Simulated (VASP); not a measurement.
Crystal: TiPd.

```xyz
2
Lattice="2.8147 0.0000 0.0000 0.0000 2.8147 0.0000 0.0000 0.0000 3.8658" Properties=species:S:1:pos:R:3 pbc="T T T"
Pd    1.4074    1.4074    1.9329
Ti    0.0000    0.0000    0.0000
```

The cell comes from a database or a generator and needn't be the stable form of this composition.

```yaml
Program: VASP 6.6.1
Task: relaxation of cell and atoms
Functional: PW91
Potentials_or_basis: VASP PAW PBE potentials, release 64 (Pd, Ti_sv)
Cutoff: 600 eV
k_mesh: 9 × 9 × 7
Occupations: fermi-dirac, width 0.05 eV
Spin: no spin polarisation
```

At the start: pressure 3.1 GPa; volume 15.31 Å³/atom.

Q: Where does the relaxation end?

A: Over 5 steps the energy falls by 3.2 meV/atom and the volume is 15.62 Å³/atom (+2.0 %); space group P4/mmm (No. 123, to 0.05 Å).

The path:
| step | energy change (eV) | largest force (eV/Å) | pressure (GPa) | volume (Å³) |
| --- | --- | --- | --- | --- |
| 1 | 0.0000 | 0.0000 | 3.10 | 30.63 |
| 2 | 0.0019 | 0.0000 | -3.45 | 31.96 |
| 3 | -0.0059 | 0.0000 | -0.08 | 31.24 |
| 4 | -0.0063 | 0.0000 | -0.05 | 31.24 |
| 5 | -0.0065 | 0.0000 | -0.01 | 31.24 |

Final structure:
```yaml
crystal:
  lattice:
    - [2.84346, 0.00000, 0.00000]
    - [0.00000, 2.84346, 0.00000]
    - [0.00000, 0.00000, 3.86382]
  atoms:
    - { symbol: Pd, position: [0.50000, 0.50000, 0.50000] }
    - { symbol: Ti, position: [0.00000, 0.00000, 0.00000] }
```

Caveat: the PAW data sets were made with another functional, which shifts forces and pressure a little.

The PW91 cell relaxation behind this (2 atoms in its input) took 41 s of wall time on one MPI rank of Intel Xeon 6975P-C (Granite Rapids). Launch command: `mpirun -np 1 vasp_std > vasp.out`. The host was shared with other jobs, which can slow a run.
